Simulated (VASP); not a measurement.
# Si12O22F (a cell with a defect) in VASP: single point with r2SCAN

Aim: the single point of Si12O22F (a cell with a defect) with r2SCAN.

Everything below comes from runs of VASP 6.6.1. Logs are shortened: lines on timing, memory, paths and dates and some standing lists are left out, and cuts for length are marked.

### 1 The cell of the first run

The cell holds a defect, 35 atoms: a = 7.361 Å, b = 7.361 Å, c = 9.926 Å, α = 70.30°, β = 70.30°, γ = 71.45°.

### 2 Single point, r2SCAN

Contents of POSCAR:

```
Si12O22F
1.0
   -2.4814000000      4.2979110000      5.4360000000
    4.9628000000      0.0000000000      5.4360000000
    4.9628000000      8.5958220000      0.0000000000
Si O F
12 22 1
Direct
    0.0826383031      0.5705156099      0.9539178213
    0.4264480293      0.9203772768      0.0483228314
    0.0236192481      0.0046130798      0.2816148575
    0.1499587871      0.5527810920      0.4351780143
    0.4253404564      0.9149924265      0.5372551342
    0.0085075669     -0.0030110224      0.7669573825
    0.6159879775      0.0715632409      0.2081505886
    0.8400588385      0.4346646995      0.2808469522
    0.4471833936      0.4943066207      0.5118352826
    0.5970452834      0.0757300795      0.7089482019
    0.9134215676      0.4324327756      0.7690081991
    0.5043142898      0.4988851662     -0.0006969208
    0.3069817238      0.4818020146      0.9705784781
    0.2084532285      0.0198805707      0.1336763083
    0.9153125667      0.4994068568      0.1017587775
    0.5761258630      0.3003994680      0.1173906455
    0.9631967685      0.2093394579      0.3348954187
    0.5909433134      0.9405213500      0.1148658845
    0.1994865978     -0.0106819815      0.6274870708
    0.9634936191      0.5026802709      0.5939821035
    0.5458795269      0.3092921065      0.6369830459
    0.9572588038      0.1912931062      0.8251709905
    0.5664538009      0.9548078064      0.6133058349
    0.8371890076      1.0060158259      0.2278736410
    0.6067632587      0.4497304257      0.3525973089
    0.4556852773      0.0451600917      0.3670496148
    0.0838063536      0.8126853475      0.4072309462
    0.4857322379      0.6851467672      0.5421651671
    0.8243759596      0.9908823889      0.7175832197
    0.6820979618      0.5187729601      0.8482472039
    0.4552098760      0.0364199284      0.8756518058
    0.0464966083      0.8095421214      0.9061172362
    0.4551513043      0.6892923005      0.0618410401
    0.0588129734      0.4989893927      0.8262553270
   -0.1360139722      0.6085875087      0.3290956163
```

Contents of INCAR.step1:

```
SYSTEM = Si12O22F
ALGO = Normal ; EDIFF = 1E-4
ENCUT = 520 ; GGA = PE
ISMEAR = 0 ; LASPH = .True.
LCHARG = .False. ; LREAL = Auto
LWAVE = .True. ; NBANDS = 116
NELECT = 188.0 ; NELM = 100
PREC = Accurate ; SIGMA = 0.05
```

Contents of INCAR.step2:

```
SYSTEM = Si12O22F
ALGO = Normal ; EDIFF = 1E-6
ENCUT = 520 ; ISIF = 2
ISMEAR = 0 ; ISTART = 1
LASPH = .True. ; LCHARG = .False.
LMIXTAU = .True. ; LREAL = Auto
LWAVE = .False. ; METAGGA = R2SCAN
NBANDS = 116 ; NELECT = 188.0
NELM = 100 ; PREC = Accurate
SIGMA = 0.05
```

Contents of KPOINTS:

```
k-points
0
Gamma
  2 2 1
  0 0 0
```

Potentials or basis: VASP PAW PBE potentials, release 64 (Si, O, F).

Run with:

```sh
cat potpaw_PBE.64/Si/POTCAR potpaw_PBE.64/O/POTCAR potpaw_PBE.64/F/POTCAR > POTCAR
cp INCAR.step1 INCAR
mpirun -np 1 vasp_std > vasp.out
cp INCAR.step2 INCAR
mpirun -np 1 vasp_std > vasp.out
```

OUTCAR:

```text
SYSTEM = Si12O22F
   EDIFF = 1E-6
   ENCUT = 520
   ISIF = 2
   ISMEAR = 0
   ISTART = 1
   LASPH = .True.
   LREAL = Auto
   METAGGA = R2SCAN
   NELECT = 188.0
   NELM = 100
   PREC = Accurate

 ion  position               nearest neighbor table
   1  0.083  0.571  0.954-  34 1.60  13 1.61  32 1.62  15 1.62   6 3.04  11 3.09   8 3.12  12 3.14

   2  0.426  0.920  0.048-  14 1.61  33 1.61  31 1.61  18 1.63   7 3.06  10 3.11   3 3.12  12 3.14

   3  0.024  0.005  0.282-  27 1.59  24 1.63  14 1.63  17 1.64   8 3.02   2 3.12   4 3.13
   4  0.150  0.553  0.435-  20 1.73  27 1.76   9 2.42  35 2.52   3 3.13  11 3.15
   5  0.425  0.915  0.537-  28 1.59  23 1.61  26 1.62  19 1.62   7 3.06  10 3.11   9 3.14
   6  0.009  0.997  0.767-  29 1.61  19 1.61  22 1.61  32 1.62   1 3.04  11 3.06  10 3.11
   7  0.616  0.072  0.208-  24 1.60  16 1.60  26 1.61  18 1.63   5 3.06   2 3.06
   8  0.840  0.435  0.281-  35 1.59  25 1.60  15 1.62  17 1.62   3 3.02   9 3.04   1 3.12
   9  0.447  0.494  0.512-  28 1.66  21 1.66  25 1.68   4 2.42   8 3.04  10 3.13   5 3.14
  10  0.597  0.076  0.709-  21 1.60  23 1.61  29 1.61  31 1.62   5 3.11   6 3.11   2 3.11   9 3.13

  11  0.913  0.432  0.769-  20 1.58  34 1.62  22 1.63  30 1.63   6 3.06   1 3.09  12 3.12   4 3.15
[... 23 lines left out ...]
  34  0.059  0.499  0.826-   1 1.60  11 1.62
  35  0.864  0.609  0.329-   8 1.59   4 2.52

  LATTYP: Found a base centered monoclinic cell.
 ALAT       =    11.9511409047
 B/A-ratio  =     0.7192469639
 C/A-ratio  =     0.8305148686
 COS(beta)  =    -0.4152574343

  Lattice vectors:

 A1 = (   2.4814000000,  -4.2979110000,  -5.4360000000)
 A2 = (  -4.9628000000,   0.0000000000,  -5.4360000000)
 A3 = (   4.9628000000,   8.5958220000,   0.0000000000)

Analysis of symmetry for initial positions (statically):
=====================================================================
 Subroutine PRICEL returns:
 Original cell was already a primitive cell.

 Routine SETGRP: Setting up the symmetry group for a
 base centered monoclinic supercell.

 Subroutine GETGRP returns: Found  1 space group operations
 (whereof  1 operations were pure point group operations)
 out of a pool of  4 trial point group operations.

The static configuration has the point symmetry C_1 .

Analysis of symmetry for dynamics (positions and initial velocities):
=====================================================================
 Subroutine PRICEL returns:
 Original cell was already a primitive cell.

 Routine SETGRP: Setting up the symmetry group for a
 base centered monoclinic supercell.

 Subroutine GETGRP returns: Found  1 space group operations
 (whereof  1 operations were pure point group operations)
 out of a pool of  4 trial point group operations.

The dynamic configuration has the point symmetry C_1 .

 Subroutine INISYM returns: Found  1 space group operations
 (whereof  1 operations are pure point group operations),
 and found     1 'primitive' translations

----------------------------------------------------------------------------------------

                                     Primitive cell

  volume of cell :     463.7924

  direct lattice vectors                    reciprocal lattice vectors
    -2.481400000  4.297911000  5.436000000    -0.100749577  0.058167794  0.091979397
     4.962800000  0.000000000  5.436000000     0.100749577 -0.058167794  0.091979397
     4.962800000  8.595822000  0.000000000     0.050374788  0.087251690 -0.045989698

  length of vectors
     7.360671228  7.360671154  9.925600218     0.148304345  0.148304345  0.110749849

  position of ions in fractional coordinates (direct lattice)
     0.082638303  0.570515610  0.953917821
     0.426448029  0.920377277  0.048322831
     0.023619248  0.004613080  0.281614858
     0.149958787  0.552781092  0.435178014
     0.425340456  0.914992426  0.537255134
     0.008507567  0.996988978  0.766957383
[... 27 lines left out ...]
     0.058812973  0.498989393  0.826255327
     0.863986028  0.608587509  0.329095616

  ion indices of the primitive-cell ions
   primitive index   ion index
                 1           1
                 2           2
                 3           3
                 4           4
                 5           5
                 6           6
[... 27 lines left out ...]
                34          34
                35          35

----------------------------------------------------------------------------------------

[... 21 lines left out ...]
|           W    W    AA    RRRRR   N    N  II  N    N   GGGG   !!!           |
|           W    W   A  A   R    R  NN   N  II  NN   N  G    G  !!!           |
|           W    W  A    A  R    R  N N  N  II  N N  N  G       !!!           |
|           W WW W  AAAAAA  RRRRR   N  N N  II  N  N N  G  GGG   !            |
|           WW  WW  A    A  R   R   N   NN  II  N   NN  G    G                |
|           W    W  A    A  R    R  N    N  II  N    N   GGGG   !!!           |
|                                                                             |
|     Your reciprocal lattice and k-lattice belong to different lattice       |
|     classes:                                                                |
|                                                                             |
|        The reciprocal lattice is base-centered monoclinic,                  |
|        whereas your k-lattice is face-centered orthorhombic.                |
|                                                                             |
|     Results are often still useful ...                                      |
|                                                                             |
 -----------------------------------------------------------------------------

 Subroutine IBZKPT returns following result:
 ===========================================

 Found      4 irreducible k-points:

 Following reciprocal coordinates:
            Coordinates               Weight
  0.000000  0.000000  0.000000      1.000000
  0.500000 -0.000000 -0.000000      1.000000
  0.000000  0.500000  0.000000      1.000000
  0.500000  0.500000  0.000000      1.000000
   k-points           NKPTS =      4   k-points in BZ     NKDIM =      4   number of bands    NBANDS=    116
   number of dos      NEDOS =    301   number of ions     NIONS =     35
   total plane-waves  NPLWV = 250880
   dimension x,y,z NGX =    56 NGY =   56 NGZ =   80
   dimension x,y,z NGXF=   112 NGYF=  112 NGZF=  160
   ions per type =              12  22   1
   NGX,Y,Z   is equivalent  to a cutoff of  12.65, 12.65, 13.40 a.u.
   NGXF,Y,Z  is equivalent  to a cutoff of  25.30, 25.30, 26.80 a.u.
 SYSTEM =  Si12O22F
   PREC   = accura    normal or accurate (medium, high low for compatibility)
   ISTART =      1    job   : 0-new  1-cont  2-samecut
   ICHARG =      0    charge: 1-file 2-atom 10-const
   ISPIN  =      1    spin polarized calculation?
   LNONCOLLINEAR =      F non collinear calculations
   LSORBIT =      F    spin-orbit coupling
   LASPH  =      T    aspherical Exc in radial PAW
   ENCUT  =  520.0 eV  38.22 Ry    6.18 a.u.  13.69 13.69 18.46*2*pi/ulx,y,z
   NELM   =    100;   NELMIN=  2; NELMDL=  0     # of ELM steps
   EDIFF  = 0.1E-05   stopping-criterion for ELM
   LREAL  =      T    real-space projection
   EDIFFG = 0.1E-04   stopping-criterion for IOM
   NSW    =      0    number of steps for IOM
   IBRION =     -1    ionic relax: 0-MD 1-quasi-New 2-CG
   NFREE  =      0    steps in history (QN), initial steepest desc. (CG)
   ISIF   =      2    stress and relaxation
   ISYM   =      2    0-nonsym 1-usesym 2-fastsym
   POTIM  = 0.5000    time-step for ionic-motion
   TEBEG  =    0.0;   TEEND  =   0.0 temperature during run
   PSTRESS=    0.0 pullay stress
   NELECT =     188.0000    total number of electrons
   NUPDOWN=      -1.0000    fix difference up-down
   EMIN   =  10.00;   EMAX   =-10.00  energy-range for DOS
   EFERMI =   0.00;   METHOD = LEGACY
   ISMEAR =     0;   SIGMA  =   0.05  broadening in eV -4-tet -1-fermi 0-gaus
   EFERMI_NEDOS =   21; number of points for ismear=-14 and -15
   IALGO  =     38    algorithm
   IMIX   =      4    mixing-type and parameters
     AMIX     =   0.40;   BMIX     =  1.00
     AMIX_MAG =   1.60;   BMIX_MAG =  1.00
  volume/ion in A,a.u.               =      13.25        89.42
  Fermi-wavevector in a.u.,A,eV,Ry     =   1.211582  2.289558 19.972421  1.467932
  Thomas-Fermi vector in A             =   2.347093
   LORBIT       =      0    0 simple, 1 ext, 2 COOP (PROOUT), +10 PAW based schemes
   METAGGA = R2SCAN    functional components
   LHFCALC =     F    Hartree Fock is set to
   AEXX    =    0.0000 exact exchange contribution
   IVDW    =     0    specifies the selected vdW correction
   LEPSILON=     F    determine dielectric tensor
   LRPA    =     F    only Hartree local field effects (RPA)
 non-spin polarized calculation
 Gauss-broadening in eV      SIGMA  =   0.05
  energy-cutoff  :      520.00
  volume of cell :      463.79
 maximum number of plane-waves:     12511
 NGX is ok and might be reduce to    56
   NGX = 27   NGY = 27   NGZ = 37

 number of electron     188.0000003 magnetization

 Free energy of the ion-electron system (eV)
  ---------------------------------------------------
  ext. energy  EPLUGINS =         0.00000000
  ---------------------------------------------------
  free energy    TOTEN  =      -335.59911150 eV

  energy without entropy =     -335.59911150  energy(sigma->0) =     -335.59911150

 E-fermi :   4.9244     XC(G=0):  -9.5676

 val. band max:        4.6587433198   @ k =   0.0000   0.5000   0.0000
 cond. band min:       6.9424691774   @ k =   0.0000   0.0000   0.0000
 fundamental gap:      2.2837258576
 Fermi energy:         4.9243626576

 k-point     1 :       0.0000    0.0000    0.0000
  band No.  band energies     occupation
      1     -23.5545      2.00000
      2     -20.1075      2.00000
      3     -19.6804      2.00000
      4     -19.6052      2.00000
      5     -19.2570      2.00000
      6     -19.2031      2.00000
[... 425 lines left out ...]
    105      10.2323      0.00000
    106      10.4842      0.00000
 [bands above 106 left out]

------------------------ aborting loop because EDIFF is reached ----------------------------------------

  FORCE on cell =-STRESS in cart. coord.  units (eV):
  Direction    XX          YY          ZZ          XY          YZ          ZX
  --------------------------------------------------------------------------------------
  -------------------------------------------------------------------------------------
  Total        2.4167829     10.4550910     10.3964355     -0.2736598      1.1057469      1.3906938
  in kB        8.3488102     36.1172577     35.9146314     -0.9453615      3.8198180      4.8041710
  external PRESSURE =      26.7935664 kB  Pullay stress =       0.0000000 kB

 VOLUME and BASIS-vectors are now :
 -----------------------------------------------------------------------------
  energy-cutoff  :      520.00
  volume of cell :      463.79
      direct lattice vectors                 reciprocal lattice vectors
    -2.481400000  4.297911000  5.436000000    -0.100749577  0.058167794  0.091979397
     4.962800000  0.000000000  5.436000000     0.100749577 -0.058167794  0.091979397
     4.962800000  8.595822000  0.000000000     0.050374788  0.087251690 -0.045989698

 POSITION                                       TOTAL-FORCE (eV/Angst)
 -----------------------------------------------------------------------------------
      7.36040      8.55488      3.55054        -0.024421      0.011733      0.010838
      3.74928      2.24821      7.32134        -0.006807     -0.015260     -0.016381
      1.36188      2.52222      0.15347        -0.001866     -0.041239      0.005466
      4.53094      4.38522      3.82009         0.000127     -0.003359     -0.002325
      6.15177      6.44622      7.28605         0.004700      0.001276     -0.017696
      8.73300      6.62919      5.46588        -0.012185     -0.007171      0.003590
[... 27 lines left out ...]
      6.43099      7.35512      3.03221         0.000172     -0.009811     -0.009955
      2.50964      6.54218      8.00491         0.131874      0.083937      0.159754
 -----------------------------------------------------------------------------------
    total drift:                                0.015526      0.006308     -0.006407

  FREE ENERGIE OF THE ION-ELECTRON SYSTEM (eV)
  ---------------------------------------------------
  free  energy   TOTEN  =      -335.5991115008 eV

  energy  without entropy=     -335.5991115008  energy(sigma->0) =     -335.59911150
```

It took 12 min on 1 thread of Intel Xeon Platinum 8488C (Sapphire Rapids), shared host; peak memory 0.66 GiB.

Results:

```
Free energy   : -335.5991 eV
Largest force : 0.224 eV/Å
```

Forces on the atoms (eV/Å):
```
Si  -0.024  0.012  0.011
Si  -0.007 -0.015 -0.016
Si  -0.002 -0.041  0.005
Si   0.000 -0.003 -0.002
Si   0.005  0.001 -0.018
Si  -0.012 -0.007  0.004
Si  -0.023  0.007  0.024
Si  -0.107 -0.085 -0.132
Si   0.037 -0.018 -0.043
Si  -0.009  0.012 -0.004
Si   0.015 -0.006 -0.007
Si   0.010  0.017 -0.009
O    0.019  0.011 -0.004
O    0.020  0.008 -0.006
O   -0.009  0.007 -0.009
O   -0.011 -0.008 -0.006
O   -0.001  0.008  0.007
O    0.014  0.001  0.009
O    0.002  0.026  0.002
O   -0.030 -0.026  0.040
O   -0.008 -0.026  0.000
O    0.012 -0.003  0.006
O    0.001 -0.001  0.006
O    0.010  0.008  0.002
O    0.004 -0.007  0.002
O    0.012 -0.013  0.009
O   -0.032  0.065 -0.031
O   -0.004 -0.012 -0.003
O    0.018  0.000  0.009
O   -0.013  0.003  0.004
O   -0.012  0.017 -0.003
O    0.000  0.006  0.001
O   -0.006 -0.012  0.006
O    0.000 -0.010 -0.010
F    0.132  0.084  0.160
```

Levels at points of the mesh, in eV from the Fermi level:
| k point | band 91 | band 92 | band 93 | band 94 | band 95 | band 96 | band 97 | band 98 |
| --- | --- | --- | --- | --- | --- | --- | --- | --- |
| (0.00, 0.00, 0.00) | -4.64 | -4.44 | -3.74 | -0.27 | 2.02 | 2.72 | 4.01 | 4.37 |
| (0.50, 0.00, 0.00) | -4.62 | -4.39 | -3.57 | -0.29 | 2.73 | 2.97 | 3.15 | 4.15 |
| (0.00, 0.50, 0.00) | -4.54 | -4.40 | -3.73 | -0.27 | 2.32 | 3.12 | 3.63 | 4.05 |
| (0.50, 0.50, 0.00) | -4.51 | -4.41 | -3.60 | -0.27 | 2.46 | 3.33 | 3.72 | 4.09 |

Caveat: the k points lie up to 0.70 Å⁻¹ apart; the cell carries a net charge on a neutralising background, which shifts energy and pressure; the cell is charged against a uniform background, so pressure and absolute levels hang on convention; the PAW data sets were made with another functional, which shifts forces and pressure a little.
